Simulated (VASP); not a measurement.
Input of a VASP 6.6.1 run:

The input INCAR:

```
SYSTEM = Li
PREC = Accurate
ENCUT = 520
EDIFF = 1E-6
ISMEAR = 0
SIGMA = 0.1
LREAL = .False.
LASPH = .True.
NELM = 80
ALGO = Fast
ISIF = 2
LWAVE = .False.
LCHARG = .False.
GGA = PS
NBANDS = 8
```

File KPOINTS:

```
regular mesh
0
Gamma
  16 16 16
  0 0 0
```

POSCAR

```
Li
1.0
    0.0000000000      2.1406743000      2.1406743000
    2.1406743000      0.0000000000      2.1406743000
    2.1406743000      2.1406743000      0.0000000000
Li
1
Direct
    0.0000000000      0.0000000000      0.0000000000
```

Potentials or basis: VASP PAW PBE potentials, release 64 (Li_sv).

Run with:

```bash
$ cat potpaw_PBE.64/Li_sv/POTCAR > POTCAR
$ mpirun -np 1 vasp_std > vasp.out
```

Q: Predict the band gap on the k mesh.

A: None (metal or under the smearing width).

Cost: the PBEsol single point behind this took 13 s (wall time) on one MPI rank of Intel Xeon 6975P-C. The host was shared with other jobs.
